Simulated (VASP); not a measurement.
# A VASP study of FeAs (Westerveldite) (PBEsol + U): structure first, properties next

What structure and properties does PBEsol + U give FeAs (Westerveldite), and how near are they to the measured ones? The steps: full relaxation (PBEsol + U), second relaxation, density, ELF and potential (PBEsol + U), bands along the symmetry lines (PBEsol + U), density of states (PBEsol + U), zone-centre phonons (PBEsol + U) and field gradients at the nuclei (PBEsol + U). The start is a cell from a database of measured crystal structures.

Method: PBEsol, DFT+U (Fe d 3 eV), spin-polarised from a ferromagnetic start; plane waves and PAW (Fe, As), in VASP 6.6.1.

**What experiment says.**

“Magnetic anisotropy and lattice dynamics in FeAs studied by M"ossbauer spectroscopy” (2013, arxiv:1306.4170) quotes from earlier work for FeAs, orthorhombic MnP-type (earlier literature sample, 300 K): lattice constant a (a, Pnma setting) 5.442 Å [literature value at room temperature]; lattice constant b (b, Pnma setting) 3.3727 Å [literature value at room temperature]; lattice constant c (c, Pnma setting) 6.0278 Å [literature value at room temperature].

“Elucidation of the helical spin structure of FeAs” (2017, arxiv:1702.07660) quotes from earlier work for FeAs, MnP-type (B31) orthorhombic (powder, earlier literature measurement): moment of Fe (ordered moment per Fe in the helical state) 0.5 μB [Literature value from early powder refinement assuming a simple helix, a model later …].

Report form: the programs' logs are mostly left out.

The database entry behind the starting cell differs from later determinations by our own check (old inner coordinates), so it need not match the best structure at ambient conditions.

## (1) The structure

Before any relaxation, the start is as follows. The structure is orthorhombic, space group Pnma (No. 62). The conventional cell has a = 5.439 Å, b = 3.373 Å, c = 6.028 Å, α = 90.00°, β = 90.00°, γ = 90.00°. Nearest to Fe lie 6 As at 2.34 to 2.57 Å. As has 6 Fe at 2.34 to 2.57 Å nearest. Farther neighbours are not listed.

Structure file:

```cif
data_structure
_symmetry_space_group_name_H-M 'P 1'
_symmetry_Int_Tables_number 1
_cell_length_a 5.4390
_cell_length_b 3.3730
_cell_length_c 6.0280
_cell_angle_alpha 90.000
_cell_angle_beta 90.000
_cell_angle_gamma 90.000
_cell_volume 110.59
loop_
_atom_site_label
_atom_site_type_symbol
_atom_site_fract_x
_atom_site_fract_y
_atom_site_fract_z
_atom_site_occupancy
Fe1 Fe 0.99000 0.75000 0.19000 1
Fe2 Fe 0.01000 0.25000 0.81000 1
Fe3 Fe 0.51000 0.25000 0.69000 1
Fe4 Fe 0.49000 0.75000 0.31000 1
As5 As 0.80000 0.75000 0.58000 1
As6 As 0.20000 0.25000 0.42000 1
As7 As 0.70000 0.25000 0.08000 1
As8 As 0.30000 0.75000 0.92000 1
```

## (2) Full relaxation (PBEsol + U)

The start need not lie at this functional's minimum. ISIF = 3 frees volume, shape and positions, and EDIFFG sets the threshold on forces and stress at which the search stops. PBEsol restores the gradient expansion of exchange and is tuned for the cells of solids. A Hubbard U penalises fractional filling of the localised shell, which semilocal functionals favour.

INCAR

```
SYSTEM = FeAs
PREC = Accurate
ENCUT = 400
EDIFF = 1E-06
NELM = 100
ISMEAR = 0
SIGMA = 0.05
LREAL = .FALSE.
ALGO = Normal
GGA = PS
NBANDS = 45
ISPIN = 2
MAGMOM = 3 3 3 3 0 0 0 0
LDAU = .TRUE.
LDAUTYPE = 2
LDAUL = 2 -1
LDAUU = 3 0
LDAUJ = 0 0
LDAUPRINT = 1
LASPH = .TRUE.
LMAXMIX = 4
LORBIT = 11
LWAVE = .FALSE.
LCHARG = .FALSE.
KPAR = 4
IBRION = 2
NSW = 60
ISIF = 3
EDIFFG = -0.01
```

POSCAR

```
FeAs
1.0
    5.4390000000      0.0000000000      0.0000000000
    0.0000000000      3.3730000000      0.0000000000
    0.0000000000      0.0000000000      6.0280000000
Fe As
4 4
Direct
    0.9900000000      0.7500000000      0.1900000000
    0.0100000000      0.2500000000      0.8100000000
    0.5100000000      0.2500000000      0.6900000000
    0.4900000000      0.7500000000      0.3100000000
    0.8000000000      0.7500000000      0.5800000000
    0.2000000000      0.2500000000      0.4200000000
    0.7000000000      0.2500000000      0.0800000000
    0.3000000000      0.7500000000      0.9200000000
```

KPOINTS

```
Automatic mesh
0
Gamma
4 6 3
0 0 0
```

Potentials, in the order of the species: Fe and As (PBE family, release 64).

On the command line:

```
mpirun -np 4 vasp_std
```

Run time: 25 min. Hardware: 4 MPI ranks of AMD EPYC 9R14 (Zen 4), shared host; peak memory 1.1 GiB; 1.6 h of CPU time.

The magnetic state follows from one typed start and may not be the lowest. Experiment finds antiferromagnetic order in this phase (below 69.6 K, arxiv:1012.5311), so this ferromagnetic run describes another state. The k-mesh is coarse for a metal. A U on the itinerant d states of such a compound is hard to justify; it moves the bands at the Fermi level and favours large moments. The PAW data sets were made with PBE, which is usual practice but a small mismatch for other functionals. The run keeps the 8 symmetry operations of its start, so it cannot find a distortion of lower symmetry.

Relaxation path:

```csv
step,energy less that of the first step (eV),largest force (eV/Å),pressure (GPa),volume (Å³)
1,0.0000,0.7252,5.68,110.59
2,-0.1403,0.1903,-2.53,118.61
3,-0.1457,0.2354,-0.99,116.68
4,-0.1454,0.2343,-0.82,116.52
5,-0.1718,0.1987,0.16,115.86
6,-0.1863,0.3028,1.14,114.60
7,-0.2045,0.2277,1.20,114.87
8,-0.2170,0.2166,0.67,115.68
9,-0.2315,0.1740,0.63,116.38
10,-0.2497,0.0669,-0.32,118.12
11,-0.2538,0.0433,-0.06,117.83
12,-0.2556,0.0423,0.23,117.52
13,-0.2557,0.0424,0.26,117.48
14,-0.2564,0.0178,-0.08,117.89
15,-0.2564,0.0177,-0.11,117.89
16,-0.2566,0.0155,-0.03,117.82
17,-0.2566,0.0172,0.02,117.76
18,-0.2567,0.0071,0.02,117.78
```

```csv
"conventional cell, symmetrised",before,after,change
a (Å),5.439,5.782,+6.3 %
b (Å),3.373,3.420,+1.4 %
c (Å),6.028,5.957,-1.2 %
volume (Å³/atom),13.82,14.72,+6.5 %
```

The atoms that moved most (Å, as changes of fractional coordinates times the final cell):

```csv
atom,dx,dy,dz,length
As6,-0.081,0.000,-0.017,0.083
As8,0.081,0.000,-0.017,0.083
As7,-0.081,0.000,0.017,0.083
As5,0.081,0.000,0.017,0.083
Fe1,-0.007,0.000,-0.070,0.070
Fe2,0.007,0.000,0.070,0.070
Fe4,-0.007,0.000,0.070,0.070
Fe3,0.007,0.000,-0.070,0.070
```

Final coordinates:

```cif
data_structure
_symmetry_space_group_name_H-M 'P 1'
_symmetry_Int_Tables_number 1
_cell_length_a 5.7819
_cell_length_b 3.4196
_cell_length_c 5.9570
_cell_angle_alpha 90.000
_cell_angle_beta 90.000
_cell_angle_gamma 90.000
_cell_volume 117.78
loop_
_atom_site_label
_atom_site_type_symbol
_atom_site_fract_x
_atom_site_fract_y
_atom_site_fract_z
_atom_site_occupancy
Fe1 Fe 0.98885 0.75000 0.17824 1
Fe2 Fe 0.01115 0.25000 0.82176 1
Fe3 Fe 0.51115 0.25000 0.67824 1
Fe4 Fe 0.48885 0.75000 0.32176 1
As5 As 0.81403 0.75000 0.58292 1
As6 As 0.18597 0.25000 0.41708 1
As7 As 0.68597 0.25000 0.08292 1
As8 As 0.31403 0.75000 0.91708 1
```

This step gave:

```
electrons                                         : 52
bands                                             : 45
irreducible k-points                              : 24
symmetry operations                               : 8
free energy (TOTEN)                               : -47.34 eV
energy at zero smearing                           : -47.34 eV
Fermi energy                                      : 6.767 eV
pressure                                          : 0.02080 GPa
moment of the cell, from the last line of the log : 10.46 μB
metallic                                          : yes
SCF cycles over all ionic steps                   : 610
```

Spin moment in the PAW sphere by atom:

```csv
atom,spin moment in the PAW sphere (μB)
Fe1,2.80
Fe2,2.80
Fe3,2.80
Fe4,2.80
As5,-0.10
As6,-0.10
As7,-0.10
As8,-0.10
```

It ends with a largest force of 0.007 eV/Å and a pressure of 0.02 GPa. The volume lies +6.5 % from that of the database's start.

## (3) Second relaxation

A relaxation keeps the plane waves of the cell it began with, so it is repeated from the new cell, on a basis made for it. The mesh changes with the cell too.

INCAR is that of step 2.

POSCAR

```
FeAs
1.0
    5.7818891105      0.0000000000      0.0000000000
    0.0000000000      3.4195543544      0.0000000000
    0.0000000000      0.0000000000      5.9569887237
Fe As
4 4
Direct
    0.9888492283      0.7500000000      0.1782351442
    0.0111507717      0.2500000000      0.8217648558
    0.5111507717      0.2500000000      0.6782351442
    0.4888492283      0.7500000000      0.3217648558
    0.8140286707      0.7500000000      0.5829177588
    0.1859713293      0.2500000000      0.4170822412
    0.6859713293      0.2500000000      0.0829177588
    0.3140286707      0.7500000000      0.9170822412
```

KPOINTS

```
Automatic mesh
0
Gamma
4 6 4
0 0 0
```

On the command line:

```
mpirun -np 4 vasp_std
```

Wall time 9.1 min (4 MPI ranks); peak memory 1.3 GiB; 36 min of CPU time.

Relaxation path:

```csv
step,energy less that of the first step (eV),largest force (eV/Å),pressure (GPa),volume (Å³)
1,0.0000,0.0248,-0.48,117.78
2,-0.0022,0.0186,0.05,117.03
3,-0.0023,0.0218,0.17,116.86
4,-0.0031,0.0232,0.03,116.93
5,-0.0033,0.0300,-0.14,117.03
6,-0.0034,0.0243,-0.10,116.99
7,-0.0037,0.0186,-0.02,116.83
8,-0.0038,0.0168,0.00,116.74
9,-0.0038,0.0150,0.02,116.55
10,-0.0039,0.0162,-0.01,116.64
11,-0.0038,0.0147,0.04,116.59
12,-0.0039,0.0161,0.02,116.63
13,-0.0039,0.0065,-0.03,116.66
```

```csv
"conventional cell, symmetrised",before,after,change
a (Å),5.782,5.786,+0.1 %
b (Å),3.420,3.377,-1.2 %
c (Å),5.957,5.971,+0.2 %
volume (Å³/atom),14.72,14.58,-0.9 %
```

The relaxed structure:

```xyz
8
Lattice="5.7858 0.0000 0.0000 0.0000 3.3769 0.0000 0.0000 0.0000 5.9711" Properties=species:S:1:pos:R:3 pbc="T T T"
Fe    5.7279    2.5327    1.0614
Fe    0.0579    0.8442    4.9097
Fe    2.9508    0.8442    4.0470
Fe    2.8350    2.5327    1.9241
As    4.7103    2.5327    3.4780
As    1.0755    0.8442    2.4931
As    3.9684    0.8442    0.4924
As    1.8174    2.5327    5.4787
```

Numbers from this step:

```
irreducible k-points                              : 36
free energy (TOTEN)                               : -47.36 eV
energy at zero smearing                           : -47.36 eV
Fermi energy                                      : 6.856 eV
pressure                                          : -0.02791 GPa
moment of the cell, from the last line of the log : 10.09 μB
SCF cycles over all ionic steps                   : 135
```

Spin moment in the PAW sphere by atom:

```csv
atom,spin moment in the PAW sphere (μB)
Fe1,2.73
Fe2,2.73
Fe3,2.73
Fe4,2.73
As5,-0.11
As6,-0.11
As7,-0.11
As8,-0.11
```

It ends with a largest force of 0.006 eV/Å and a pressure of -0.03 GPa.

## (4) Density, ELF and potential (PBEsol + U)

A single point on the relaxed cell gives a clean self-consistent state, with density, ELF and potential written out.

Edit INCAR of step 3 so:

```diff
@@ -23,7 +23,5 @@
 LWAVE = .FALSE.
-LCHARG = .FALSE.
-KPAR = 4
-IBRION = 2
-NSW = 60
-ISIF = 3
-EDIFFG = -0.01
+LCHARG = .TRUE.
+ISIF = 2
+LELF = .TRUE.
+LVHAR = .TRUE.
```

POSCAR

```
FeAs
1.0
    5.7857844362      0.0000000000      0.0000000000
    0.0000000000      3.3769213694      0.0000000000
    0.0000000000      0.0000000000      5.9710901298
Fe As
4 4
Direct
    0.9899898617      0.7500000000      0.1777621691
    0.0100101383      0.2500000000      0.8222378309
    0.5100101383      0.2500000000      0.6777621691
    0.4899898617      0.7500000000      0.3222378309
    0.8141077932      0.7500000000      0.5824691425
    0.1858922068      0.2500000000      0.4175308575
    0.6858922068      0.2500000000      0.0824691425
    0.3141077932      0.7500000000      0.9175308575
```

KPOINTS is that of step 3.

On the command line:

```
mpirun -np 4 vasp_std
```

Elapsed: 2 min, on 4 MPI ranks; peak memory 0.66 GiB.

With spin, VASP writes an ELF for each channel.

This step gave:

| Quantity | Value |
| --- | --- |
| SCF cycles | 26 |
| bands | 48 |
| pressure | -0.03373 GPa |
| moment of the cell, from the last line of the log | 10.10 μB |

Valence electrons inside each PAW sphere by angular momentum. Sphere charges, by row:

```csv
atom,s (e),p (e),d (e),tot (e)
Fe1,0.385,0.471,6.326,7.182
Fe2,0.385,0.471,6.326,7.182
Fe3,0.385,0.471,6.326,7.182
Fe4,0.385,0.471,6.326,7.182
As5,1.248,1.48,0.074,2.801
As6,1.248,1.48,0.074,2.801
As7,1.248,1.48,0.074,2.801
As8,1.248,1.48,0.074,2.801
```

Spin density in the ac plane at fractional y = 0.250, with atoms of Fe and As within 0.2 Å of it.

Values in e/Å³, 16 rows by 16 columns, each cell a mean:
```
0.5 0.3 0.1 0.0 0.0 0.0 0.0 0.0 0.0 0.0 0.0 0.0 0.0 0.0 0.1 0.3
2.2 1.3 0.3 0.0 0.0 0.0 0.0 0.0 0.0 0.0 0.0 0.0 0.0 0.0 0.4 1.4
3.6 2.1 0.5 0.1 0.0 0.0 0.0 0.2 0.2 0.1 0.0 0.0 0.0 0.1 0.6 2.4
2.5 1.4 0.3 0.0 0.0 0.0 0.3 1.1 1.5 0.9 0.2 0.0 0.0 0.0 0.4 1.7
0.7 0.4 0.1 0.0 0.0 0.1 0.6 2.3 3.3 2.0 0.5 0.0 0.0 0.0 0.1 0.4
0.1 0.0 0.0 0.0 0.0 0.1 0.6 2.0 3.0 1.9 0.4 0.0 0.0 0.0 0.0 0.1
0.0 0.0 0.0 0.0 0.0 0.0 0.2 0.7 1.1 0.7 0.2 0.0 0.0 0.0 0.0 0.0
0.0 0.0 0.0 0.0 0.0 0.0 0.0 0.1 0.1 0.1 0.0 0.0 0.0 0.0 0.0 0.0
0.0 0.0 0.0 0.0 0.0 0.0 0.0 0.0 0.0 0.0 0.0 0.0 0.0 0.0 0.0 0.0
0.0 0.0 0.0 0.0 0.0 0.0 0.0 0.0 0.0 0.0 0.0 0.0 0.0 0.0 0.0 0.0
0.0 0.0 0.0 0.0 0.0 0.0 0.0 0.0 0.0 0.0 0.0 0.0 0.0 0.0 0.0 0.0
0.0 0.0 0.0 0.0 0.0 0.0 0.0 0.0 0.0 0.0 0.0 0.0 0.0 0.0 0.0 0.0
0.0 0.0 0.0 0.0 0.0 0.0 0.0 0.0 0.0 0.0 0.0 0.0 0.0 0.0 0.0 0.0
0.0 0.0 0.0 0.0 0.0 0.0 0.0 0.0 0.0 0.0 0.0 0.0 0.0 0.0 0.0 0.0
0.0 0.0 0.0 0.0 0.0 0.0 0.0 0.0 0.0 0.0 0.0 0.0 0.0 0.0 0.0 0.0
0.0 0.0 0.0 0.0 0.0 0.0 0.0 0.0 0.0 0.0 0.0 0.0 0.0 0.0 0.0 0.0
```
Columns run along a (5.8 Å), rows up along c (6.0 Å). Atoms in or near the plane, at fractional coordinates: Fe at (0.01, 0.82), Fe at (0.51, 0.68), As at (0.19, 0.42), As at (0.69, 0.08).

Electrostatic potential energy in the ac plane at fractional y = 0.250, with atoms of Fe and As within 0.2 Å of it. With pseudopotentials it is smooth inside the atoms' cores, unlike the true potential.

Values in eV, 16 rows by 16 columns, each cell a mean:
```
-15 -11  -4   0   2   2   2   1  -2  -9 -24 -28 -16  -6  -7 -12
-26 -22 -12  -2   1   1   1  -1  -2  -3  -4  -3  -3  -5 -14 -22
-31 -26 -15  -4   1   0  -3  -8 -11  -8  -3   0   0  -5 -17 -27
-27 -22 -12  -2   1  -2 -11 -20 -23 -19 -10  -1   1  -3 -14 -24
-17 -13  -6   0   1  -4 -17 -26 -30 -25 -15  -3   1  -1  -7 -14
 -5  -4  -2  -1  -1  -4 -16 -25 -29 -25 -14  -3   1   1  -1  -3
 -1  -5 -10 -12  -7  -5 -10 -18 -20 -17  -8  -1   1   2   1   1
 -4 -21 -40 -43 -33 -10  -4  -6  -7  -5  -1   1   2   2   2   1
 -9 -39 -34 -25 -43 -23  -3   0   1   1   2   3   3   3   2   0
 -9 -39 -33 -23 -42 -23  -3   1   2   2   3   3   3   3   2   0
 -4 -23 -40 -42 -35 -11  -1   1   2   2   1   1   2   2   3   1
  0  -5 -13 -16  -9  -2   1   2   1  -1  -4  -6  -3   0   2   2
  2   1   0  -1   0   2   2   1  -2 -12 -30 -33 -22  -6   0   2
  2   2   2   3   3   3   3   1  -7 -33 -41 -35 -42 -19  -2   1
  2   2   3   3   3   3   2   0 -10 -39 -29 -16 -41 -25  -3   1
 -2  -1   1   2   2   2   2   0  -6 -31 -43 -40 -41 -17  -3  -2
```
Columns run along a (5.8 Å; values clipped at the 3rd and 97th percentile), rows up along c (6.0 Å). Atoms in or near the plane, at fractional coordinates: Fe at (0.01, 0.82), Fe at (0.51, 0.68), As at (0.19, 0.42), As at (0.69, 0.08).

Valence density in the ac plane at fractional y = 0.250, with atoms of Fe and As within 0.2 Å of it. It is the smooth field of the valence electrons, not physical close to the nuclei.

Values in e/Å³, 16 rows by 16 columns, each cell a mean:
```
 0.8  0.5  0.3  0.2  0.1  0.1  0.1  0.2  0.3  0.4  0.6  0.6  0.5  0.4  0.4  0.6
 4.2  2.3  0.6  0.2  0.2  0.2  0.2  0.2  0.3  0.3  0.4  0.4  0.3  0.3  0.7  2.6
 7.5  4.2  1.0  0.3  0.2  0.2  0.3  0.4  0.5  0.4  0.3  0.2  0.2  0.3  1.2  4.8
 4.8  2.7  0.7  0.2  0.2  0.2  0.6  1.8  2.8  1.6  0.4  0.2  0.2  0.3  0.8  3.0
 1.2  0.7  0.3  0.2  0.2  0.3  1.2  4.5  6.7  4.0  0.9  0.3  0.2  0.2  0.4  0.8
 0.3  0.3  0.3  0.3  0.3  0.3  1.1  4.1  6.1  3.6  0.8  0.3  0.2  0.2  0.2  0.3
 0.3  0.4  0.5  0.5  0.4  0.4  0.5  1.3  1.9  1.2  0.4  0.2  0.2  0.2  0.2  0.2
 0.3  0.5  0.6  0.5  0.6  0.5  0.4  0.3  0.3  0.3  0.2  0.1  0.1  0.1  0.1  0.2
 0.4  0.5  0.2  0.0  0.4  0.6  0.4  0.2  0.2  0.1  0.1  0.1  0.1  0.1  0.1  0.2
 0.4  0.5  0.2  0.0  0.4  0.5  0.3  0.2  0.2  0.1  0.1  0.1  0.1  0.1  0.1  0.2
 0.3  0.5  0.5  0.5  0.5  0.4  0.3  0.2  0.2  0.2  0.2  0.1  0.1  0.1  0.1  0.2
 0.2  0.4  0.4  0.4  0.4  0.2  0.2  0.2  0.2  0.3  0.3  0.3  0.2  0.2  0.1  0.2
 0.2  0.2  0.2  0.2  0.2  0.1  0.1  0.2  0.3  0.5  0.5  0.5  0.5  0.3  0.2  0.2
 0.1  0.1  0.1  0.1  0.1  0.1  0.1  0.2  0.4  0.6  0.4  0.2  0.5  0.5  0.3  0.2
 0.2  0.1  0.1  0.1  0.1  0.1  0.1  0.2  0.4  0.5  0.1 -0.1  0.4  0.6  0.4  0.2
 0.2  0.2  0.1  0.1  0.1  0.1  0.1  0.2  0.4  0.5  0.4  0.3  0.5  0.5  0.4  0.3
```
Columns run along a (5.8 Å), rows up along c (6.0 Å). Atoms in or near the plane, at fractional coordinates: Fe at (0.01, 0.82), Fe at (0.51, 0.68), As at (0.19, 0.42), As at (0.69, 0.08).

In this run the pressure is -0.03 GPa, small enough to go on.

(Continued in part 2 of 2.)

[Lines on the potential files, build, host, timing and source positions are cut from VASP's logs without a mark.]

[Logs are printed without paths, hosts, clocks, repeated set-up lines and the standing remarks that a program may print on its own settings, such as how far it seeks lower states.]

[Hosts, paths, dates, database ids (printed as entryN), source tags and the programs' standing remarks are cut or masked in the printed files.]

[A measured line is paired with the nearest computed mode of its activity, which favours agreement.]

[In band tables of VASP the shares of atoms and orbitals are scaled to a sum of 1 inside the atoms' spheres.]
